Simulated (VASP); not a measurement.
Crystal: BiRh.

```
Bi Rh
1.0
     4.09400    0.00000    0.00000
    -2.04700    3.54551    0.00000
     0.00000    0.00000    5.66300
Bi Rh
2 2
Direct
  0.33333 0.66667 0.25000
  0.66667 0.33333 0.75000
  0.00000 0.00000 0.00000
  0.00000 0.00000 0.50000
```

| Property | Result |
| --- | --- |
| Program | VASP 6.6.1 |
| Task | relaxation of cell and atoms |
| Functional | r2SCAN |
| Potentials or basis | VASP PAW PBE potentials, release 64 (Bi_d, Rh_pv) |
| Cutoff | 600 eV |
| k mesh | 12 × 12 × 7 |
| Occupations | methfessel-paxton, width 0.1 eV |
| Spin | no spin polarisation |

At the start: pressure 3.5 GPa; volume 20.55 Å³/atom.

How do energy, volume and symmetry change on relaxing?

Over 8 steps the energy falls by 5.8 meV/atom and the volume is 21.08 Å³/atom (+2.6 %); space group P6_3/mmc (No. 194, to 0.05 Å).

The path:
```csv
step,energy change (eV),largest force (eV/Å),pressure (GPa),volume (Å³)
1,0.0000,0.0000,3.51,82.20
2,0.0248,0.0000,-4.45,87.67
3,-0.0230,0.0000,-0.04,84.38
4,-0.0230,0.0000,0.01,84.33
5,-0.0233,0.0000,0.03,84.33
6,-0.0234,0.0000,0.06,84.33
7,-0.0233,0.0000,0.05,84.34
8,-0.0234,0.0000,0.04,84.33
```

Final structure:
```xyz
4
Lattice="4.1364 0.0000 0.0000 -2.0682 3.5822 0.0000 0.0000 0.0000 5.6915" Properties=species:S:1:pos:R:3 pbc="T T T"
Bi    0.0000    2.3882    1.4229
Bi    2.0682    1.1941    4.2686
Rh    0.0000    0.0000    0.0000
Rh    0.0000    0.0000    2.8458
```

Caveat: the PAW data sets were made with another functional, which shifts forces and pressure a little.

The r2SCAN cell relaxation behind this (4 atoms in its input) took 63 min of wall time on one MPI rank of AMD EPYC 9R45 (Zen 5). Launch command: `mpirun -np 1 vasp_std > vasp.out`. The host was shared with other jobs, which can slow a run.
